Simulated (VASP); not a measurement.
The cell holds one Mo (bcc) (110) slab, with vacuum along c, ions free to move until forces fall under 0.03 eV/Å, no reconstruction beyond this cell, dipole correction on.

Given:

```
CELL_PARAMETERS angstrom
      2.74013     0.00000     0.00000
     -0.91338     2.58341     0.00000
      0.00000     0.00000    26.25330
ATOMIC_POSITIONS crystal
  Mo 0.50000 0.50000 0.33357
  Mo 0.00000 0.00000 0.41419
  Mo 0.50000 0.50000 0.50000
  Mo 0.00000 0.00000 0.58581
  Mo 0.50000 0.50000 0.66643
```

Calculation: PBE GGA, VASP's PBE PAW potentials (set 64) (plane waves; VASP 6.6.1). Run with 400 eV cut-off, 11×11×1 Γ-centred mesh, first-order Methfessel-Paxton smearing of 0.10 eV, potentials Mo_sv.

Slab and bulk use different k-meshes, so the surface energy is good to a few per cent at best.

Problem. Predict its surface energy, work function, band gap (on the k-mesh).

Solution. 
| Property | Value |
|---|---|
| surface energy | 2.78 J/m² |
| work function | 4.48 eV |
| band gap (on the k-mesh) | none (metal, semimetal or under 0.01 eV) |

Measured: work function 4.95 eV (computed value off by -0.47 eV), as given by Richard Tran et al., Surface Science (2019), arXiv:1902.07811.

The cell is a thin slab with vacuum, built from Mo (bcc): (110) face.
